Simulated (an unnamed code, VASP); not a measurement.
# PbI2: VASP beside the unnamed code, part 2 of 2

One calculation is typed for both programs; each brings its own data sets. How far apart do they land? The cell is taken from a series of runs on this material, whose earlier steps may have relaxed, scaled, displaced or heated it; both programs get it as it stands.

VASP 6.6.1 and the unnamed code.

So far: Set-up; the unnamed code: single point, PBE; VASP: single point, PBE.

## (3) VASP: single point, PBE (continued)

Level of this step: VASP Kohn-Sham DFT of a periodic cell, PBE, VASP PAW PBE potentials, recommended; plane waves and PAW (Pb_d, I) (VASP).

Numbers of over 12 decimals in the logs are rounded to 6 here.

Parts of OUTCAR (step 3):

```text
 ion  position               nearest neighbor table
   1  0.333  0.667  0.500-   3 3.28   2 3.28   3 3.28   2 3.28   2 3.28   3 3.28
   2  0.000  0.000  0.600-   1 3.28   1 3.28   1 3.28
   3  0.667  0.333  0.400-   1 3.28   1 3.28   1 3.28

----------------------------------------------------------------------------------------

  volume of cell :     353.4164

  direct lattice vectors                    reciprocal lattice vectors
     4.667766631  0.000000000  0.000000000     0.214235218  0.123688761  0.000000000
    -2.333883315  4.042404481  0.000000000     0.000000000  0.247377521  0.000000000
     0.000000000  0.000000000 18.730000000     0.000000000  0.000000000  0.053390283

 Following reciprocal coordinates:
            Coordinates               Weight
  0.000000  0.000000  0.000000      1.000000
  0.142857 -0.000000  0.000000      6.000000
  0.285714 -0.000000  0.000000      6.000000
  0.428571 -0.000000  0.000000      6.000000
  0.142857  0.142857  0.000000      6.000000
  0.285714  0.142857  0.000000     12.000000
  0.428571  0.142857  0.000000      6.000000
  0.285714  0.285714  0.000000      6.000000
   k-points           NKPTS =      8   k-points in BZ     NKDIM =      8   number of bands    NBANDS=     21
   number of dos      NEDOS =    301   number of ions     NIONS =      3
   total plane-waves  NPLWV = 181440
   dimension x,y,z NGX =    36 NGY =   36 NGZ =  140
   dimension x,y,z NGXF=    72 NGYF=   72 NGZF=  280
   ions per type =               1   2
   NGX,Y,Z   is equivalent  to a cutoff of  12.82, 12.82, 12.43 a.u.
   NGXF,Y,Z  is equivalent  to a cutoff of  25.64, 25.64, 24.85 a.u.
 SYSTEM =  PbI2
   PREC   = accura    normal or accurate (medium, high low for compatibility)
   ISTART =      0    job   : 0-new  1-cont  2-samecut
   ICHARG =      2    charge: 1-file 2-atom 10-const
[...]
AEXX    =    0.0000 exact exchange contribution
   IVDW    =     0    specifies the selected vdW correction
   LEPSILON=     F    determine dielectric tensor
   LRPA    =     F    only Hartree local field effects (RPA)
 non-spin polarized calculation
 Gauss-broadening in eV      SIGMA  =   0.01
  energy-cutoff  :      520.00
  volume of cell :      353.42
 maximum number of plane-waves:      9539
 NGX is ok and might be reduce to    36
   NGX = 17   NGY = 17   NGZ = 69

 number of electron      28.0000000 magnetization

 dipolmoment           0.000000      0.000000      0.000000 electrons x Angstroem

 Free energy of the ion-electron system (eV)
  ---------------------------------------------------
  PAW double counting   =      2173.61044562    -2103.20958937
  entropy T*S    EENTRO =        -0.00000000
  ext. energy  EPLUGINS =         0.00000000
  ---------------------------------------------------
  free energy    TOTEN  =        -8.61272126 eV

  energy without entropy =       -8.61272126  energy(sigma->0) =       -8.61272126

 E-fermi :  -3.2865

 val. band max:       -3.3464564763   @ k =   0.1429   0.1429   0.0000
 cond. band min:      -0.8199634526   @ k =   0.0000   0.0000   0.0000
 fundamental gap:      2.5264930237
 Fermi energy:        -3.2865481081

 k-point     1 :       0.0000    0.0000    0.0000
  band No.  band energies     occupation
      1     -19.2320      2.00000
      2     -19.2320      2.00000
      3     -19.2258      2.00000
      4     -19.2181      2.00000
      5     -19.2181      2.00000
      6     -14.9228      2.00000
      7     -14.4462      2.00000
      8      -9.8440      2.00000
      9      -4.2068      2.00000
     10      -4.0637      2.00000
     11      -4.0637      2.00000
     12      -3.8376      2.00000
     13      -3.8376      2.00000
     14      -3.7021      2.00000
     15      -0.8200      0.00000
     16       0.1189      0.00000
     17       0.1189      0.00000
     18       2.4219      0.00000
     19       2.7658      0.00000
     20       3.4708      0.00000
     21       4.0655      0.00000

 k-point     2 :       0.1429   -0.0000    0.0000
  band No.  band energies     occupation
      1     -19.2374      2.00000
      2     -19.2304      2.00000
      3     -19.2242      2.00000
      4     -19.2189      2.00000
      5     -19.2171      2.00000
      6     -14.8471      2.00000
      7     -14.4071      2.00000
      8      -9.9274      2.00000
      9      -4.6926      2.00000
     10      -4.2911      2.00000
     11      -4.2727      2.00000
     12      -4.1237      2.00000
     13      -3.8016      2.00000
     14      -3.3804      2.00000
     15      -0.3931      0.00000
     16       0.1455      0.00000
     17       0.2962      0.00000
     18       2.7526      0.00000
     19       2.8454      0.00000
     20       3.6763      0.00000
     21       3.8609      0.00000

 k-point     3 :       0.2857   -0.0000    0.0000
  band No.  band energies     occupation
      1     -19.2501      2.00000
      2     -19.2285      2.00000
      3     -19.2232      2.00000
      4     -19.2173      2.00000
      5     -19.2130      2.00000
      6     -14.6538      2.00000
      7     -14.3259      2.00000
      8     -10.1477      2.00000
      9      -5.4229      2.00000
     10      -4.7244      2.00000
     11      -4.6346      2.00000
     12      -4.0684      2.00000
     13      -3.8465      2.00000
     14      -3.5116      2.00000
     15      -0.1590      0.00000
     16       0.5990      0.00000
     17       0.7800      0.00000
     18       2.8689      0.00000
     19       3.1694      0.00000
     20       3.5044      0.00000
     21       4.3848      0.00000

------------------------ aborting loop because EDIFF is reached ----------------------------------------

  FORCE on cell =-STRESS in cart. coord.  units (eV):
  Direction    XX          YY          ZZ          XY          YZ          ZX
  --------------------------------------------------------------------------------------
  augment    49.29399    49.29401    49.27562     0.00002    -0.00000     0.00000
  -------------------------------------------------------------------------------------
  Total       -0.0204435     -0.0204435     -0.0419684      0.0000000     -0.0000000      0.0000000
  in kB       -0.0926784     -0.0926784     -0.1902594      0.0000000     -0.0000000      0.0000000
  external PRESSURE =      -0.1252054 kB  Pullay stress =       0.0000000 kB

 VOLUME and BASIS-vectors are now :
 -----------------------------------------------------------------------------
  energy-cutoff  :      520.00
  volume of cell :      353.42
      direct lattice vectors                 reciprocal lattice vectors
     4.667766631  0.000000000  0.000000000     0.214235218  0.123688761  0.000000000
    -2.333883315  4.042404481  0.000000000     0.000000000  0.247377521  0.000000000
     0.000000000  0.000000000 18.730000000     0.000000000  0.000000000  0.053390283

 POSITION                                       TOTAL-FORCE (eV/Angst)
 -----------------------------------------------------------------------------------
     -0.00000      2.69494      9.36500         0.000000     -0.000000     -0.000000
      0.00000      0.00000     11.22948         0.000000     -0.000000     -0.006604
      2.33388      1.34747      7.50052        -0.000000      0.000000      0.006604
 -----------------------------------------------------------------------------------
    total drift:                                0.000000     -0.000000     -0.000000

  FREE ENERGIE OF THE ION-ELECTRON SYSTEM (eV)
  ---------------------------------------------------
  free  energy   TOTEN  =        -8.6127212580 eV

  energy  without entropy=       -8.6127212580  energy(sigma->0) =       -8.61272126

 vacuum level on the upper side and lower side of the slab         3.129         3.129

[... 5 further parts left out ...]
```

## (4) Comparison

Known differences besides the potentials themselves: fixed occupations in the unnamed code, narrow Gaussian smearing in VASP; the unnamed code cuts the interaction across the vacuum, VASP repeats the sheet with a dipole correction (LDIPOL); the data sets hold 48 valence electrons in the unnamed code (on its default PAW (the set named soft_2) files) and 28 in VASP; the cutoff is 420 eV in the unnamed code and 520 eV in VASP. Total energies have different zeros and are not compared.

Compared:

| quantity | unnamed code | VASP | difference |
| --- | --- | --- | --- |
| gap on the k mesh (eV) | 2.529 | 2.526 | +0.002 |

A gap on the mesh is an upper bound, since the band edges may lie between its points; neither run holds spin-orbit coupling, which can move the band edges of a compound of Pb. Where the cell holds vacuum, a pressure given here is an average over it and none of the material.

## (5) Outcome

* difference in gap on the k mesh (single point, PBE): 0.0022 eV

What this shows: The difference in gap on the k mesh is 0.0022 eV (single point, PBE), within the 0.08 eV picked in this series as the mark of a large difference. The data sets hold unlike numbers of valence electrons (48 in the unnamed code and 28 in VASP), so part of the differences may come from the potentials. How closely two codes agree says nothing of how well the functional describes the real material.

What the underlying runs cost (PBE, PbI2, 3 atoms, k-mesh 7×7×1), on shared hosts:

| program | run | cutoff | dense mesh | hardware | wall time |
| --- | --- | --- | --- | --- | --- |
| VASP | SCF | 520 eV | – | 1 MPI rank of an x86-64 processor (model not recorded) | not given |
| unnamed code | SCF and optical response | 420 eV | 12×12×1 | 4 threads of Intel Xeon Platinum 8488C (Sapphire Rapids) | 69 s |

[Lines on the potential files, build, host, timing and source positions are cut from VASP's logs without a mark.]

[Logs are printed without paths, hosts, clocks, repeated set-up lines and the standing remarks that a program may print on its own settings, such as how far it seeks lower states.]

[Hosts, paths, dates, database ids (printed as entryN), source tags and the programs' standing remarks are cut or masked in the printed files.]

[VASP runs that did not converge can be left out without a line of their own.]
